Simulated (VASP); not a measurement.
# MgZn2 (Fd-3m) in VASP: a series of runs

Aim: see how the results for MgZn2 move with the level of theory and the settings. Levels: PBEsol+D3(BJ), LDA, BLYP+D3(BJ). Tasks: single point.

Program: VASP 6.6.1. These are calculated values, not measurements. Logs are shortened: lines on timing, memory, paths and dates and some standing lists are left out, and cuts for length are marked.

### Step 1. The cell of the first run

It takes space group Fd-3m (No. 227, cubic). Conventional cell: a = 7.139 Å, b = 7.139 Å, c = 7.139 Å, α = 90.00°, β = 90.00°, γ = 90.00°. Within 3.9 Å of Mg (site symmetry -43m) lie 12 Zn at 2.96 Å and 4 Mg at 3.09 Å. Within 3.3 Å of Zn (site symmetry -3m) lie 6 Zn at 2.52 Å and 6 Mg at 2.96 Å.

### Step 2. Single point, PBEsol+D3(BJ)

The input, INCAR:

```
SYSTEM = MgZn2
ALGO = Normal ; EDIFF = 1E-7
ENCUT = 520 ; GGA = PS
ISIF = 2 ; ISMEAR = 1
IVDW = 12 ; LASPH = .True.
LCHARG = .True. ; LELF = .True.
LREAL = .False. ; LVHAR = .True.
LWAVE = .False. ; NBANDS = 35
NELM = 60 ; PREC = Accurate
SIGMA = 0.1
```

The input, KPOINTS:

```
k-points
0
Gamma
  6 6 6
  0 0 0
```

The input, POSCAR:

```
MgZn2
1.0
    5.0480749428      0.0000000000      0.0000000000
    2.5240374714      4.3717611407      0.0000000000
    2.5240374714      1.4572537136      4.1217359311
Mg Zn
2 4
Direct
    0.7500000000      0.7500000000      0.7500000000
    0.5000000000      0.5000000000      0.5000000000
    0.1250000000      0.1250000000      0.1250000000
    0.6250000000      0.1250000000      0.1250000000
    0.1250000000      0.1250000000      0.6250000000
    0.1250000000      0.6250000000      0.1250000000
```

Potentials or basis: VASP PAW PBE potentials, release 64 (Mg, Zn).

On the command line:

```
$ cat potpaw_PBE.64/Mg/POTCAR potpaw_PBE.64/Zn/POTCAR > POTCAR
$ mpirun -np 1 vasp_std > vasp.out
```

OUTCAR:

```text
SYSTEM = MgZn2
   EDIFF = 1E-7
   ENCUT = 520
   GGA = PS
   ISIF = 2
   ISMEAR = 1
   IVDW = 12
   LASPH = .True.
   LREAL = .False.
   NELM = 60
   PREC = Accurate
 IVDW          = 12

 ion  position               nearest neighbor table
   1  0.750  0.750  0.750-   5 2.96   5 2.96   6 2.96   6 2.96   3 2.96   4 2.96   3 2.96   4 2.96
                             5 2.96   4 2.96   3 2.96   6 2.96   2 3.09   2 3.09   2 3.09   2 3.09
   2  0.500  0.500  0.500-   5 2.96   5 2.96   6 2.96   6 2.96   3 2.96   4 2.96   3 2.96   4 2.96
                             5 2.96   3 2.96   4 2.96   6 2.96   1 3.09   1 3.09   1 3.09   1 3.09
   3  0.125  0.125  0.125-   4 2.52   4 2.52   6 2.52   6 2.52   5 2.52   5 2.52   1 2.96   2 2.96
                             1 2.96   2 2.96   2 2.96   1 2.96
   4  0.625  0.125  0.125-   3 2.52   3 2.52   6 2.52   6 2.52   5 2.52   5 2.52   1 2.96   2 2.96
                             1 2.96   2 2.96   1 2.96   2 2.96
   5  0.125  0.125  0.625-   6 2.52   6 2.52   4 2.52   3 2.52   3 2.52   4 2.52   1 2.96   1 2.96
                             2 2.96   2 2.96   2 2.96   1 2.96
   6  0.125  0.625  0.125-   5 2.52   5 2.52   3 2.52   4 2.52   3 2.52   4 2.52   1 2.96   1 2.96
                             2 2.96   2 2.96   1 2.96   2 2.96

  LATTYP: Found a face centered cubic cell.
 ALAT       =     7.1390560480

  Lattice vectors:

 A1 = (   5.0480749428,   0.0000000000,   0.0000000000)
 A2 = (   2.5240374714,   4.3717611407,   0.0000000000)
 A3 = (   2.5240374714,   1.4572537136,   4.1217359311)

Analysis of symmetry for initial positions (statically):
=====================================================================
 Subroutine PRICEL returns:
 Original cell was already a primitive cell.

 Routine SETGRP: Setting up the symmetry group for a
 face centered cubic supercell.

 Subroutine GETGRP returns: Found 48 space group operations
 (whereof 24 operations were pure point group operations)
 out of a pool of 48 trial point group operations.

The static configuration has the point symmetry T_d .
 The point group associated with its full space group is O_h .

Analysis of symmetry for dynamics (positions and initial velocities):
=====================================================================
 Subroutine PRICEL returns:
 Original cell was already a primitive cell.

 Routine SETGRP: Setting up the symmetry group for a
 face centered cubic supercell.

 Subroutine GETGRP returns: Found 48 space group operations
 (whereof 24 operations were pure point group operations)
 out of a pool of 48 trial point group operations.

The dynamic configuration has the point symmetry T_d .
 The point group associated with its full space group is O_h .

 Subroutine INISYM returns: Found 48 space group operations
 (whereof 24 operations are pure point group operations),
 and found     1 'primitive' translations

----------------------------------------------------------------------------------------

                                     Primitive cell

  volume of cell :      90.9625

  direct lattice vectors                    reciprocal lattice vectors
     5.048074943  0.000000000  0.000000000     0.198095316 -0.114370384 -0.080872074
     2.524037471  4.371761141  0.000000000     0.000000000  0.228740768 -0.080872074
     2.524037471  1.457253714  4.121735931     0.000000000  0.000000000  0.242616222

  length of vectors
     5.048074943  5.048074943  5.048074943     0.242616222  0.242616222  0.242616222

  position of ions in fractional coordinates (direct lattice)
     0.750000000  0.750000000  0.750000000
     0.500000000  0.500000000  0.500000000
     0.125000000  0.125000000  0.125000000
     0.625000000  0.125000000  0.125000000
     0.125000000  0.125000000  0.625000000
     0.125000000  0.625000000  0.125000000

  ion indices of the primitive-cell ions
   primitive index   ion index
                 1           1
                 2           2
                 3           3
                 4           4
                 5           5
                 6           6

----------------------------------------------------------------------------------------

 KPOINTS: k-points

Automatic generation of k-mesh.
 Grid dimensions read from file:
 generate k-points for:    6    6    6

 Generating k-lattice:

  Cartesian coordinates                     Fractional coordinates (reciprocal lattice)
     0.033015886 -0.019061731 -0.013478679     0.166666667 -0.000000000 -0.000000000
     0.000000000  0.038123461 -0.013478679     0.000000000  0.166666667  0.000000000
     0.000000000  0.000000000  0.040436037     0.000000000  0.000000000  0.166666667

  Length of vectors
     0.040436037  0.040436037  0.040436037

  Shift w.r.t. Gamma in fractional coordinates (k-lattice)
     0.000000000  0.000000000  0.000000000

 Subroutine IBZKPT returns following result:
 ===========================================

 Found     16 irreducible k-points:

 Following reciprocal coordinates:
            Coordinates               Weight
  0.000000  0.000000  0.000000      1.000000
  0.166667 -0.000000 -0.000000      8.000000
  0.333333 -0.000000  0.000000      8.000000
  0.500000  0.000000 -0.000000      4.000000
  0.166667  0.166667 -0.000000      6.000000
  0.333333  0.166667 -0.000000     24.000000
[... 8 lines left out ...]
 -0.333333  0.333333  0.166667     24.000000
 -0.333333  0.500000  0.166667     12.000000
   k-points           NKPTS =     16   k-points in BZ     NKDIM =     16   number of bands    NBANDS=     35
   number of dos      NEDOS =    301   number of ions     NIONS =      6
   total plane-waves  NPLWV =  64000
   dimension x,y,z NGX =    40 NGY =   40 NGZ =   40
   dimension x,y,z NGXF=    80 NGYF=   80 NGZF=   80
   ions per type =               2   4
   NGX,Y,Z   is equivalent  to a cutoff of  13.17, 13.17, 13.17 a.u.
   NGXF,Y,Z  is equivalent  to a cutoff of  26.35, 26.35, 26.35 a.u.
 SYSTEM =  MgZn2
   PREC   = accura    normal or accurate (medium, high low for compatibility)
   ISTART =      0    job   : 0-new  1-cont  2-samecut
   ICHARG =      2    charge: 1-file 2-atom 10-const
   ISPIN  =      1    spin polarized calculation?
   LNONCOLLINEAR =      F non collinear calculations
   LSORBIT =      F    spin-orbit coupling
   LASPH  =      T    aspherical Exc in radial PAW
   ENCUT  =  520.0 eV  38.22 Ry    6.18 a.u.   9.39  9.39  9.39*2*pi/ulx,y,z
   NELM   =     60;   NELMIN=  2; NELMDL= -5     # of ELM steps
   EDIFF  = 0.1E-06   stopping-criterion for ELM
   LREAL  =      F    real-space projection
   EDIFFG = 0.1E-05   stopping-criterion for IOM
   NSW    =      0    number of steps for IOM
   IBRION =     -1    ionic relax: 0-MD 1-quasi-New 2-CG
   NFREE  =      0    steps in history (QN), initial steepest desc. (CG)
   ISIF   =      2    stress and relaxation
   ISYM   =      2    0-nonsym 1-usesym 2-fastsym
   POTIM  = 0.5000    time-step for ionic-motion
   TEBEG  =    0.0;   TEEND  =   0.0 temperature during run
   PSTRESS=    0.0 pullay stress
   NELECT =      52.0000    total number of electrons
   NUPDOWN=      -1.0000    fix difference up-down
   EMIN   =  10.00;   EMAX   =-10.00  energy-range for DOS
   EFERMI =   0.00;   METHOD = LEGACY
   ISMEAR =     1;   SIGMA  =   0.10  broadening in eV -4-tet -1-fermi 0-gaus
   EFERMI_NEDOS =   21; number of points for ismear=-14 and -15
   IALGO  =     38    algorithm
   IMIX   =      4    mixing-type and parameters
     AMIX     =   0.40;   BMIX     =  1.00
     AMIX_MAG =   1.60;   BMIX_MAG =  1.00
  volume/ion in A,a.u.               =      15.16       102.31
  Fermi-wavevector in a.u.,A,eV,Ry     =   1.358695  2.567560 25.117045  1.846051
  Thomas-Fermi vector in A             =   2.485506
   LORBIT       =      0    0 simple, 1 ext, 2 COOP (PROOUT), +10 PAW based schemes
   GGA     = PS    functional components
   LHFCALC =     F    Hartree Fock is set to
   AEXX    =    0.0000 exact exchange contribution
   IVDW    =    12    specifies the selected vdW correction
   LEPSILON=     F    determine dielectric tensor
   LRPA    =     F    only Hartree local field effects (RPA)
 non-spin polarized calculation
 Methfessel and Paxton  Order N= 1 SIGMA  =   0.10
  energy-cutoff  :      520.00
  volume of cell :       90.96
 maximum number of plane-waves:      2475
 NGX is ok and might be reduce to    40
   NGX = 19   NGY = 19   NGZ = 19

 number of electron      52.0000031 magnetization

 Free energy of the ion-electron system (eV)
  ---------------------------------------------------
  ext. energy  EPLUGINS =         0.00000000
  ---------------------------------------------------
  free energy    TOTEN  =       -10.53812853 eV

  energy without entropy =      -10.53329276  energy(sigma->0) =      -10.53651661

 E-fermi :   3.9656     XC(G=0): -11.0756

 val. band max:        3.9654762852   @ k =   0.1667  -0.0000  -0.0000
 cond. band min:       4.0038516114   @ k =   0.5000   0.1667  -0.0000
 fundamental gap:      0.0383753261
 Fermi energy:         3.9655702342

 k-point     1 :       0.0000    0.0000    0.0000
  band No.  band energies     occupation
      1      -6.7185      2.00000
      2      -5.0792      2.00000
      3      -4.8353      2.00000
      4      -4.8353      2.00000
      5      -4.8353      2.00000
      6      -4.5466      2.00000
[... 27 lines left out ...]
     34       7.2858      0.00000
     35       8.6106      0.00000

 k-point     2 :       0.1667   -0.0000   -0.0000
  band No.  band energies     occupation
      1      -6.5051      2.00000
      2      -4.9859      2.00000
      3      -4.8161      2.00000
      4      -4.7805      2.00000
      5      -4.7805      2.00000
      6      -4.5162      2.00000
[... 27 lines left out ...]
     34       8.5583      0.00000
     35       9.9542      0.00000
[... 492 lines left out ...]
     34      11.2632      0.00000
     35      12.5049      0.00000

 k-point    16 :      -0.3333    0.5000    0.1667
  band No.  band energies     occupation
      1      -4.9136      2.00000
      2      -4.9136      2.00000
      3      -4.5227      2.00000
      4      -4.5227      2.00000
      5      -4.3431      2.00000
      6      -4.3431      2.00000
[... 27 lines left out ...]
     34      10.5470      0.00000
     35      11.0880      0.00000

------------------------ aborting loop because EDIFF is reached ----------------------------------------

 Edisp (eV)   -2.22849

 E8    (eV) :    -1.4535

  FORCE on cell =-STRESS in cart. coord.  units (eV):
  Direction    XX          YY          ZZ          XY          YZ          ZX
  --------------------------------------------------------------------------------------
  -------------------------------------------------------------------------------------
  Total       0.11833     0.11833     0.11833    -0.00000     0.00000     0.00000
  in kB       2.08418     2.08418     2.08418    -0.00000     0.00000     0.00000
  external pressure =        2.08 kB  Pullay stress =        0.00 kB

 VOLUME and BASIS-vectors are now :
 -----------------------------------------------------------------------------
  energy-cutoff  :      520.00
  volume of cell :       90.96
      direct lattice vectors                 reciprocal lattice vectors
     5.048074943  0.000000000  0.000000000     0.198095316 -0.114370384 -0.080872074
     2.524037471  4.371761141  0.000000000     0.000000000  0.228740768 -0.080872074
     2.524037471  1.457253714  4.121735931     0.000000000  0.000000000  0.242616222

 POSITION                                       TOTAL-FORCE (eV/Angst)
 -----------------------------------------------------------------------------------
      7.57211      4.37176      3.09130        -0.000000     -0.000000      0.000000
      5.04807      2.91451      2.06087         0.000000      0.000000     -0.000000
      1.26202      0.72863      0.51522         0.000000      0.000000     -0.000000
      3.78606      0.72863      0.51522         0.000000      0.000000     -0.000000
      2.52404      1.45725      2.57608         0.000000      0.000000     -0.000000
      2.52404      2.91451      0.51522         0.000000      0.000000     -0.000000
 -----------------------------------------------------------------------------------
    total drift:                                0.000000      0.000000     -0.000000

  FREE ENERGIE OF THE ION-ELECTRON SYSTEM (eV)
  ---------------------------------------------------
  free  energy   TOTEN  =       -12.7666222068 eV

  energy  without entropy=      -12.7617864302  energy(sigma->0) =      -12.76501028
```

Run time: 44 s. Hardware: 1 thread of Oxide Virtual Turin-like, shared host; peak memory 0.23 GiB.

Results:

```
Free energy                : -12.7666 eV
Pressure                   : 0.2 GPa
Band gap on the k mesh     : zero (band 26 reaches 4.74 eV, above the bottom of band 27 at 2.35 eV)
Dispersion energy per atom : -0.371 eV
```

Levels at points of the mesh, in eV from the Fermi level:
```csv
k point,band 24,band 25,band 26,band 27,band 28,band 29
"(0.00, 0.00, 0.00)",-1.80,-1.80,-0.09,-0.09,-0.09,0.89
"(0.50, 0.00, 0.00)",-1.70,-1.70,-1.62,-1.62,0.94,3.61
"(0.50, 0.50, 0.00)",-3.79,-3.32,-3.32,4.47,4.47,5.08
```

Caveat: the PAW data sets were made with another functional, which shifts forces and pressure a little; pairwise dispersion overbinds metals, which lowers pressure and volume.

### Step 3. Single point, LDA

This run uses another cell than the first one, of 15.21 Å³/atom, 1.004 times its volume.

The input, INCAR:

```
ALGO = Normal
EDIFF = 1E-6
ENCUT = 520
ISIF = 2
ISMEAR = 1
LASPH = T
LCHARG = F
LREAL = F
LWAVE = F
NBANDS = 35
NELM = 100
PREC = Accurate
SIGMA = 0.1
```

The input, KPOINTS:

```
k-points
0
Gamma
  6 6 6
```

POSCAR: that of step 2 with these lines changed.

```diff
@@ -2,5 +2,5 @@
 1.0
-    5.0480749428      0.0000000000      0.0000000000
-    2.5240374714      4.3717611407      0.0000000000
-    2.5240374714      1.4572537136      4.1217359311
+    5.0540666339      0.0000000000      0.0000000000
+    2.5270333169      4.3769500974      0.0000000000
+    2.5270333169      1.4589833658      4.1266281263
 Mg Zn
```

Potentials or basis: VASP PAW LDA potentials, release 64 (Mg, Zn).

On the command line:

```
$ cat potpaw_LDA.64/Mg/POTCAR potpaw_LDA.64/Zn/POTCAR > POTCAR
$ mpirun -np 1 vasp_std > vasp.out
```

It took 42 s on 1 thread of Oxide Virtual Turin-like, shared host; peak memory 0.18 GiB.

Results (log left out):

```
Free energy            : -12.3412 eV
Pressure               : 0.1 GPa
Band gap on the k mesh : zero (band 26 reaches 4.65 eV, above the bottom of band 27 at 2.28 eV)
```

Levels at points of the mesh, in eV from the Fermi level:
```
           k point  band 23  band 24  band 25  band 26  band 27  band 28  band 29  band 30
(0.00, 0.00, 0.00)    -1.76    -1.76    -1.76    -0.12    -0.12    -0.12     0.91     0.91
(0.50, 0.00, 0.00)    -2.93    -1.72    -1.72    -1.59    -1.59     0.89     3.62     3.62
(0.50, 0.50, 0.00)    -3.79    -3.79    -3.32    -3.32     4.47     4.47     5.08     5.08
```

### Step 4. Single point, BLYP+D3(BJ)

This run uses another cell than the first one, of 15.37 Å³/atom, 1.014 times its volume.

The input, INCAR:

```
SYSTEM = MgZn2
AGGAC = 1.0 ; AGGAX = 1.0
ALDAC = 0.0 ; ALDAX = 1.0
ALGO = Normal ; EDIFF = 1E-6
ENCUT = 520 ; GGA = B5
ISIF = 2 ; ISMEAR = 1
IVDW = 12 ; LASPH = .True.
LCHARG = .True. ; LELF = .True.
LREAL = .False. ; LVHAR = .True.
LWAVE = .False. ; NBANDS = 35
NELM = 100 ; PREC = Accurate
SIGMA = 0.1 ; VDW_A1 = 0.4298
VDW_A2 = 4.2359 ; VDW_S6 = 1.0
VDW_S8 = 2.6996
```

The input, KPOINTS:

```
k-points
0
Gamma
  6 6 6
  0 0 0
```

POSCAR: that of step 3 with these lines changed.

```diff
@@ -2,5 +2,5 @@
 1.0
-    5.0540666339      0.0000000000      0.0000000000
-    2.5270333169      4.3769500974      0.0000000000
-    2.5270333169      1.4589833658      4.1266281263
+    5.0710976729      0.0000000000      0.0000000000
+    2.5355488365      4.3916994098      0.0000000000
+    2.5355488365      1.4638998033      4.1405339115
 Mg Zn
```

Potentials or basis: VASP PAW PBE potentials, release 64 (Mg, Zn).

On the command line:

```
$ cat potpaw_PBE.64/Mg/POTCAR potpaw_PBE.64/Zn/POTCAR > POTCAR
$ mpirun -np 1 vasp_std > vasp.out
```

Wall time 65 s (1 thread of Oxide Virtual Turin-like, shared host); peak memory 0.23 GiB.

Results (log left out):

| Item | Value |
| --- | --- |
| Free energy | -8.7690 eV |
| Pressure | 0.2 GPa |
| Band gap on the k mesh | zero (band 26 reaches 5.33 eV, above the bottom of band 27 at 2.97 eV) |
| Dispersion energy per atom | -0.911 eV |

Levels at points of the mesh, in eV from the Fermi level:
```csv
k point,band 24,band 25,band 26,band 27,band 28,band 29
"(0.00, 0.00, 0.00)",-1.72,-1.72,-0.18,-0.18,-0.18,0.91
"(0.50, 0.00, 0.00)",-1.75,-1.75,-1.54,-1.54,0.89,3.63
"(0.50, 0.50, 0.00)",-3.78,-3.28,-3.28,4.44,4.44,5.08
```

Caveat: the PAW data sets were made with another functional, which shifts forces and pressure a little; pairwise dispersion overbinds metals, which lowers pressure and volume.

### Step 5. Summary

```csv
level,potentials or basis,cell,gap on the mesh (eV),pressure (GPa)
PBEsol+D3(BJ),"VASP PAW PBE potentials, release 64 (Mg, Zn)","a = 5.048 Å, angles 60.0°, 6 atoms",none,0.2
LDA,"VASP PAW LDA potentials, release 64 (Mg, Zn)","a = 5.054 Å, angles 60.0°, 6 atoms",none,0.1
BLYP+D3(BJ),"VASP PAW PBE potentials, release 64 (Mg, Zn)","a = 5.071 Å, angles 60.0°, 6 atoms",none,0.2
```

Alike in all rows: task single point; no spin polarisation; k mesh 6 × 6 × 6; cutoff (eV) 520; smearing methfessel-paxton 0.1 eV.

Caveats: the PAW data sets were made with another functional, which shifts forces and pressure a little (some runs); pairwise dispersion overbinds metals, which lowers pressure and volume (some runs).

Total energies depend on the potentials used, so only differences within one code and one set of settings carry meaning.
